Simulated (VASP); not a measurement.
# NbRh (P4/mmm) in VASP: a series of runs

NbRh is run at these levels: r2SCAN; tasks: single point.

All numbers are computed with VASP 6.6.1; they aren't measurements. Logs are shortened: lines on timing, memory, paths and dates and some standing lists are left out, and cuts for length are marked.

### Step 1. The cell of the first run

Symmetry: P4/mmm, No. 123, tetragonal system. The conventional cell has a = 2.842 Å, b = 2.842 Å, c = 3.504 Å, α = 90.00°, β = 90.00°, γ = 90.00°. Within 3.6 Å of Nb (site symmetry 4/mmm) lie 8 Rh at 2.67 Å and 6 Nb at 2.84 to 3.50 Å. Rh (site symmetry 4/mmm) has 8 Nb at 2.67 Å and 6 Rh at 2.84 to 3.50 Å within 3.6 Å.

### Step 2. Single point, r2SCAN (strain +0.000 along x and y, -0.080 along z)

Input file POSCAR:

```
NbRh
1.0
    2.8420000000      0.0000000000      0.0000000000
    0.0000000000      2.8420000000      0.0000000000
    0.0000000000      0.0000000000      3.5042800000
Nb Rh
1 1
Direct
    0.0000000000      0.0000000000      0.0000000000
    0.5000000000      0.5000000000      0.5000000000
```

Input file INCAR.step1:

```
PREC = Accurate
ENCUT = 520
ISMEAR = 0
SIGMA = 0.15
LREAL = False
LASPH = True
NELM = 100
NBANDS = 21
GGA = PE
ALGO = Normal
EDIFF = 1E-4
LWAVE = True
LCHARG = False
```

Input file INCAR.step2:

```
PREC = Accurate
ENCUT = 520
EDIFF = 1E-6
ISMEAR = 0
SIGMA = 0.15
LREAL = False
LASPH = True
NELM = 100
ALGO = Normal
ISIF = 2
LWAVE = False
LCHARG = False
METAGGA = R2SCAN
LMIXTAU = True
NBANDS = 21
ISTART = 1
```

Input file KPOINTS:

```
Automatic mesh
0
Gamma
  16 16 12
```

Potentials or basis: VASP PAW PBE potentials, release 64 (Nb_sv, Rh_pv).

Started as:

```
> cat potpaw_PBE.64/Nb_sv/POTCAR potpaw_PBE.64/Rh_pv/POTCAR > POTCAR
> cp INCAR.step1 INCAR
> mpirun -np 1 vasp_std > vasp.out
> cp INCAR.step2 INCAR
> mpirun -np 1 vasp_std > vasp.out
```

OUTCAR:

```text
PREC = Accurate
   ENCUT = 520
   EDIFF = 1E-6
   ISMEAR = 0
   LREAL = False
   LASPH = True
   NELM = 100
   ISIF = 2
   METAGGA = R2SCAN
   ISTART = 1

 ion  position               nearest neighbor table
   1  0.000  0.000  0.000-   2 2.67   2 2.67   2 2.67   2 2.67   2 2.67   2 2.67   2 2.67   2 2.67

   2  0.500  0.500  0.500-   1 2.67   1 2.67   1 2.67   1 2.67   1 2.67   1 2.67   1 2.67   1 2.67

  LATTYP: Found a simple tetragonal cell.
 ALAT       =     2.8420000000
 C/A-ratio  =     1.2330330753

  Lattice vectors:

 A1 = (   2.8420000000,   0.0000000000,   0.0000000000)
 A2 = (   0.0000000000,   2.8420000000,   0.0000000000)
 A3 = (   0.0000000000,   0.0000000000,   3.5042800000)

Analysis of symmetry for initial positions (statically):
=====================================================================
 Subroutine PRICEL returns:
 Original cell was already a primitive cell.

 Routine SETGRP: Setting up the symmetry group for a
 simple tetragonal supercell.

 Subroutine GETGRP returns: Found 16 space group operations
 (whereof 16 operations were pure point group operations)
 out of a pool of 16 trial point group operations.

The static configuration has the point symmetry D_4h.

Analysis of symmetry for dynamics (positions and initial velocities):
=====================================================================
 Subroutine PRICEL returns:
 Original cell was already a primitive cell.

 Routine SETGRP: Setting up the symmetry group for a
 simple tetragonal supercell.

 Subroutine GETGRP returns: Found 16 space group operations
 (whereof 16 operations were pure point group operations)
 out of a pool of 16 trial point group operations.

The dynamic configuration has the point symmetry D_4h.

 Subroutine INISYM returns: Found 16 space group operations
 (whereof 16 operations are pure point group operations),
 and found     1 'primitive' translations

----------------------------------------------------------------------------------------

                                     Primitive cell

  volume of cell :      28.3039

  direct lattice vectors                    reciprocal lattice vectors
     2.842000000  0.000000000  0.000000000     0.351864884  0.000000000  0.000000000
     0.000000000  2.842000000  0.000000000     0.000000000  0.351864884  0.000000000
     0.000000000  0.000000000  3.504280000     0.000000000  0.000000000  0.285365325

  length of vectors
     2.842000000  2.842000000  3.504280000     0.351864884  0.351864884  0.285365325

  position of ions in fractional coordinates (direct lattice)
     0.000000000  0.000000000  0.000000000
     0.500000000  0.500000000  0.500000000

  ion indices of the primitive-cell ions
   primitive index   ion index
                 1           1
                 2           2

----------------------------------------------------------------------------------------

 KPOINTS: Automatic mesh

Automatic generation of k-mesh.
 Grid dimensions read from file:
 generate k-points for:   16   16   12

 Generating k-lattice:

  Cartesian coordinates                     Fractional coordinates (reciprocal lattice)
     0.021991555  0.000000000  0.000000000     0.062500000  0.000000000  0.000000000
     0.000000000  0.021991555  0.000000000     0.000000000  0.062500000  0.000000000
     0.000000000  0.000000000  0.023780444     0.000000000  0.000000000  0.083333333

  Length of vectors
     0.021991555  0.021991555  0.023780444

  Shift w.r.t. Gamma in fractional coordinates (k-lattice)
     0.000000000  0.000000000  0.000000000

 Subroutine IBZKPT returns following result:
 ===========================================

 Found    315 irreducible k-points:

 Following reciprocal coordinates:
            Coordinates               Weight
  0.000000  0.000000  0.000000      1.000000
  0.062500  0.000000  0.000000      4.000000
  0.125000  0.000000  0.000000      4.000000
  0.187500  0.000000  0.000000      4.000000
  0.250000  0.000000  0.000000      4.000000
  0.312500  0.000000  0.000000      4.000000
[... 16 lines left out ...]
  0.437500  0.125000  0.000000      8.000000
  0.500000  0.125000  0.000000      4.000000
 [... further k-points ...]
   k-points           NKPTS =    315   k-points in BZ     NKDIM =    315   number of bands    NBANDS=     21
   number of dos      NEDOS =    301   number of ions     NIONS =      2
   total plane-waves  NPLWV =  16128
   dimension x,y,z NGX =    24 NGY =   24 NGZ =   28
   dimension x,y,z NGXF=    48 NGYF=   48 NGZF=   56
   ions per type =               1   1
   NGX,Y,Z   is equivalent  to a cutoff of  14.04, 14.04, 13.28 a.u.
   NGXF,Y,Z  is equivalent  to a cutoff of  28.08, 28.08, 26.57 a.u.
 SYSTEM =  unknown system
   PREC   = accura    normal or accurate (medium, high low for compatibility)
   ISTART =      1    job   : 0-new  1-cont  2-samecut
   ICHARG =      0    charge: 1-file 2-atom 10-const
   ISPIN  =      1    spin polarized calculation?
   LNONCOLLINEAR =      F non collinear calculations
   LSORBIT =      F    spin-orbit coupling
   LASPH  =      T    aspherical Exc in radial PAW
   ENCUT  =  520.0 eV  38.22 Ry    6.18 a.u.   5.28  5.28  6.52*2*pi/ulx,y,z
   NELM   =    100;   NELMIN=  2; NELMDL=  0     # of ELM steps
   EDIFF  = 0.1E-05   stopping-criterion for ELM
   LREAL  =      F    real-space projection
   EDIFFG = 0.1E-04   stopping-criterion for IOM
   NSW    =      0    number of steps for IOM
   IBRION =     -1    ionic relax: 0-MD 1-quasi-New 2-CG
   NFREE  =      0    steps in history (QN), initial steepest desc. (CG)
   ISIF   =      2    stress and relaxation
   ISYM   =      2    0-nonsym 1-usesym 2-fastsym
   POTIM  = 0.5000    time-step for ionic-motion
   TEBEG  =    0.0;   TEEND  =   0.0 temperature during run
   PSTRESS=    0.0 pullay stress
   NELECT =      28.0000    total number of electrons
   NUPDOWN=      -1.0000    fix difference up-down
   EMIN   =  10.00;   EMAX   =-10.00  energy-range for DOS
   EFERMI =   0.00;   METHOD = LEGACY
   ISMEAR =     0;   SIGMA  =   0.15  broadening in eV -4-tet -1-fermi 0-gaus
   EFERMI_NEDOS =   21; number of points for ismear=-14 and -15
   IALGO  =     38    algorithm
   IMIX   =      4    mixing-type and parameters
     AMIX     =   0.40;   BMIX     =  1.00
     AMIX_MAG =   1.60;   BMIX_MAG =  1.00
  volume/ion in A,a.u.               =      14.15        95.50
  Fermi-wavevector in a.u.,A,eV,Ry     =   1.631217  3.082554 36.203339  2.660870
  Thomas-Fermi vector in A             =   2.723390
   LORBIT       =      0    0 simple, 1 ext, 2 COOP (PROOUT), +10 PAW based schemes
   METAGGA = R2SCAN    functional components
   LHFCALC =     F    Hartree Fock is set to
   AEXX    =    0.0000 exact exchange contribution
   IVDW    =     0    specifies the selected vdW correction
   LEPSILON=     F    determine dielectric tensor
   LRPA    =     F    only Hartree local field effects (RPA)
 non-spin polarized calculation
 Gauss-broadening in eV      SIGMA  =   0.15
  energy-cutoff  :      520.00
  volume of cell :       28.30
 maximum number of plane-waves:       781
 NGX is ok and might be reduce to    24
   NGX = 11   NGY = 11   NGZ = 13

 number of electron      27.9999993 magnetization

 Free energy of the ion-electron system (eV)
  ---------------------------------------------------
  ext. energy  EPLUGINS =         0.00000000
  ---------------------------------------------------
  free energy    TOTEN  =       -49.51028884 eV

  energy without entropy =      -49.49241779  energy(sigma->0) =      -49.50135332

 E-fermi :  13.7455     XC(G=0): -15.0952

 val. band max:       13.7448406951   @ k =   0.5000   0.1250   0.3333
 cond. band min:      13.7500263012   @ k =   0.4375   0.1875   0.1667
 fundamental gap:      0.0051856061
 Fermi energy:        13.7455315194

 k-point     1 :       0.0000    0.0000    0.0000
  band No.  band energies     occupation
      1     -43.0803      2.00000
      2     -34.6710      2.00000
      3     -34.4966      2.00000
      4     -34.4966      2.00000
      5     -18.4352      2.00000
      6     -17.9036      2.00000
[... 13 lines left out ...]
     20      25.9102      0.00000
     21      25.9102      0.00000

 k-point     2 :       0.0625    0.0000    0.0000
  band No.  band energies     occupation
      1     -43.0759      2.00000
      2     -34.6696      2.00000
      3     -34.5056      2.00000
      4     -34.4956      2.00000
      5     -18.4331      2.00000
      6     -17.9490      2.00000
[... 13 lines left out ...]
     20      25.5502      0.00000
     21      26.2447      0.00000

 k-point     3 :       0.1250    0.0000    0.0000
  band No.  band energies     occupation
      1     -43.0635      2.00000
      2     -34.6656      2.00000
      3     -34.5313      2.00000
      4     -34.4928      2.00000
      5     -18.4270      2.00000
      6     -18.0769      2.00000
[... 13 lines left out ...]
     20      24.6435      0.00000
     21      27.1394      0.00000

 k-point     4 :       0.1875    0.0000    0.0000
  band No.  band energies     occupation
      1     -43.0448      2.00000
      2     -34.6595      2.00000
      3     -34.5696      2.00000
      4     -34.4886      2.00000
      5     -18.4179      2.00000
      6     -18.2645      2.00000
[... 13 lines left out ...]
     20      23.7858      0.00000
     21      28.3995      0.00000

 k-point     5 :       0.2500    0.0000    0.0000
  band No.  band energies     occupation
      1     -43.0227      2.00000
      2     -34.6525      2.00000
      3     -34.6145      2.00000
      4     -34.4837      2.00000
      5     -18.4803      2.00000
      6     -18.4072      2.00000
[... 13 lines left out ...]
     20      25.3672      0.00000
     21      29.5375      0.00000

 k-point     6 :       0.3125    0.0000    0.0000
  band No.  band energies     occupation
      1     -43.0004      2.00000
      2     -34.6590      2.00000
      3     -34.6453      2.00000
      4     -34.4788      2.00000
      5     -18.6907      2.00000
      6     -18.3965      2.00000
[... 13 lines left out ...]
     20      26.9656      0.00000
     21      29.0364      0.00000

 k-point     7 :       0.3750    0.0000    0.0000
  band No.  band energies     occupation
      1     -42.9815      2.00000
      2     -34.6964      2.00000
      3     -34.6393      2.00000
      4     -34.4747      2.00000
      5     -18.8649      2.00000
      6     -18.3874      2.00000
[... 13 lines left out ...]
     20      28.5435      0.00000
     21      28.6195      0.00000
[... 291 lines left out ...]
      1     -43.0047      2.00000
      2     -34.6477      2.00000
      3     -34.6127      2.00000
      4     -34.5201      2.00000
      5     -18.4601      2.00000
      6     -18.3928      2.00000
[... 13 lines left out ...]
     20      25.7440      0.00000
     21      28.0318      0.00000

 k-point    21 :       0.3125    0.1250    0.0000
  band No.  band energies     occupation
      1     -42.9819      2.00000
      2     -34.6578      2.00000
      3     -34.6409      2.00000
      4     -34.5160      2.00000
      5     -18.6665      2.00000
      6     -18.3797      2.00000
[... 13 lines left out ...]
     20      27.1532      0.00000
     21      28.8369      0.00000

 k-point    22 :       0.3750    0.1250    0.0000
  band No.  band energies     occupation
      1     -42.9626      2.00000
      2     -34.6958      2.00000
      3     -34.6351      2.00000
      4     -34.5125      2.00000
      5     -18.8377      2.00000
      6     -18.3685      2.00000
[... 13 lines left out ...]
     20      28.6153      0.00000
     21      28.6165      0.00000

 k-point    23 :       0.4375    0.1250    0.0000
  band No.  band energies     occupation
      1     -42.9496      2.00000
      2     -34.7210      2.00000
      3     -34.6312      2.00000
      4     -34.5102      2.00000
      5     -18.9502      2.00000
      6     -18.3611      2.00000
[... 13 lines left out ...]
     20      28.2606      0.00000
     21      30.0841      0.00000

 k-point    24 :       0.5000    0.1250    0.0000
  band No.  band energies     occupation
      1     -42.9451      2.00000
      2     -34.7299      2.00000
      3     -34.6298      2.00000
      4     -34.5094      2.00000
      5     -18.9893      2.00000
      6     -18.3584      2.00000
[... 13 lines left out ...]
     20      28.1058      0.00000
     21      30.3787      0.00000

 [... further k-points ...]

------------------------ aborting loop because EDIFF is reached ----------------------------------------

  FORCE on cell =-STRESS in cart. coord.  units (eV):
  Direction    XX          YY          ZZ          XY          YZ          ZX
  --------------------------------------------------------------------------------------
  -------------------------------------------------------------------------------------
  Total        4.3548401      4.3548401      8.2723873      0.0000000     -0.0000000     -0.0000000
  in kB      246.5107441    246.5107441    468.2680126      0.0000000     -0.0000000     -0.0000000
  external PRESSURE =     320.4298336 kB  Pullay stress =       0.0000000 kB

 VOLUME and BASIS-vectors are now :
 -----------------------------------------------------------------------------
  energy-cutoff  :      520.00
  volume of cell :       28.30
      direct lattice vectors                 reciprocal lattice vectors
     2.842000000  0.000000000  0.000000000     0.351864884  0.000000000  0.000000000
     0.000000000  2.842000000  0.000000000     0.000000000  0.351864884  0.000000000
     0.000000000  0.000000000  3.504280000     0.000000000  0.000000000  0.285365325

 POSITION                                       TOTAL-FORCE (eV/Angst)
 -----------------------------------------------------------------------------------
      0.00000      0.00000      0.00000         0.000000      0.000000      0.000000
      1.42100      1.42100      1.75214         0.000000      0.000000      0.000000
 -----------------------------------------------------------------------------------
    total drift:                                0.000000      0.000000     -0.000000

  FREE ENERGIE OF THE ION-ELECTRON SYSTEM (eV)
  ---------------------------------------------------
  free  energy   TOTEN  =       -49.5102888435 eV

  energy  without entropy=      -49.4924177868  energy(sigma->0) =      -49.50135332
```

It took 28 min on 1 thread of Intel Xeon 8259CL, shared host; peak memory 0.27 GiB.

What came out:

| Item | Value |
| --- | --- |
| Free energy | -49.5103 eV |
| Pressure | 32.0 GPa |
| Band gap on the k mesh | zero (bands 14 and 15 overlap by 4.68 eV) |

Stress tensor (GPa, compression positive):
```
24.65  0.00  0.00
 0.00 24.65  0.00
 0.00  0.00 46.83
```

Caveat: the cell differs from its parent crystal (strain +0.000 along x and y, -0.080 along z); the stress differs along the axes, from 25 to 47 GPa; the PAW data sets were made with another functional, which shifts forces and pressure a little.

### Step 3. Single point, r2SCAN (strain -0.040 along x and y, +0.000 along z)

Input file POSCAR:

```
NbRh
1.0
    2.7283200000      0.0000000000      0.0000000000
    0.0000000000      2.7283200000      0.0000000000
    0.0000000000      0.0000000000      3.8090000000
Nb Rh
1 1
Direct
    0.0000000000      0.0000000000      0.0000000000
    0.5000000000      0.5000000000      0.5000000000
```

Input file INCAR.step1:

```
SYSTEM = NbRh
ALGO = Normal
EDIFF = 1E-4
ENCUT = 520
GGA = PE
ISMEAR = 0
LASPH = .True.
LCHARG = .False.
LREAL = .False.
LWAVE = .True.
NBANDS = 21
NELM = 100
PREC = Accurate
SIGMA = 0.15
```

Input file INCAR.step2:

```
SYSTEM = NbRh
ALGO = Normal
EDIFF = 1E-7
ENCUT = 520
ISIF = 2
ISMEAR = 0
ISTART = 1
LASPH = .True.
LCHARG = .False.
LMIXTAU = .True.
LREAL = .False.
LWAVE = .False.
METAGGA = R2SCAN
NBANDS = 21
NELM = 100
PREC = Accurate
SIGMA = 0.15
```

Input file KPOINTS:

```
k-points
0
Gamma
  16 16 12
  0 0 0
```

Potentials or basis: VASP PAW PBE potentials, release 64 (Nb_sv, Rh_pv).

Started as:

```
> cat potpaw_PBE.64/Nb_sv/POTCAR potpaw_PBE.64/Rh_pv/POTCAR > POTCAR
> cp INCAR.step1 INCAR
> mpirun -np 1 vasp_std > vasp.out
> cp INCAR.step2 INCAR
> mpirun -np 1 vasp_std > vasp.out
```

It took 27 min on 1 thread of Intel Xeon 8259CL, shared host; peak memory 0.26 GiB.

The run converged. Its results:

```yaml
Free_energy: -49.6472 eV
Pressure: 28.3 GPa
Band_gap_on_the_k_mesh: zero (bands 14 and 15 overlap by 5.62 eV)
```

Stress tensor (GPa, compression positive):
```
30.27  0.00  0.00
 0.00 30.27  0.00
 0.00  0.00 24.34
```

Levels at points of the mesh, in eV from the Fermi level:
| k point | band 10 | band 11 | band 12 | band 13 | band 14 | band 15 | band 16 | band 17 | band 18 | band 19 |
| --- | --- | --- | --- | --- | --- | --- | --- | --- | --- | --- |
| (0.00, 0.00, 0.00) | -5.76 | -2.46 | -2.46 | -1.42 | -0.52 | 1.21 | 4.62 | 4.91 | 4.91 | 5.39 |
| (0.50, 0.00, 0.00) | -3.35 | -3.07 | -2.09 | -2.00 | -1.66 | -1.37 | 1.64 | 3.44 | 3.52 | 8.63 |
| (0.50, 0.50, 0.00) | -5.77 | -5.77 | 1.06 | 1.76 | 4.14 | 4.14 | 4.25 | 4.25 | 4.73 | 7.28 |
| (0.00, 0.00, 0.50) | -4.75 | -3.05 | -1.83 | -1.61 | -1.61 | -0.38 | 1.19 | 2.48 | 2.48 | 5.06 |
| (0.50, 0.00, 0.50) | -3.00 | -2.71 | -2.46 | -0.75 | 1.29 | 1.56 | 2.03 | 3.65 | 4.85 | 5.11 |
| (0.50, 0.50, 0.50) | -3.64 | -3.64 | -2.14 | -2.14 | -1.55 | 1.06 | 3.14 | 7.29 | 10.29 | 12.10 |

Caveat: the cell differs from its parent crystal (strain -0.040 along x and y, +0.000 along z); the stress differs along the axes, from 24 to 30 GPa; the PAW data sets were made with another functional, which shifts forces and pressure a little.

(Continued in part 2 of 2.)
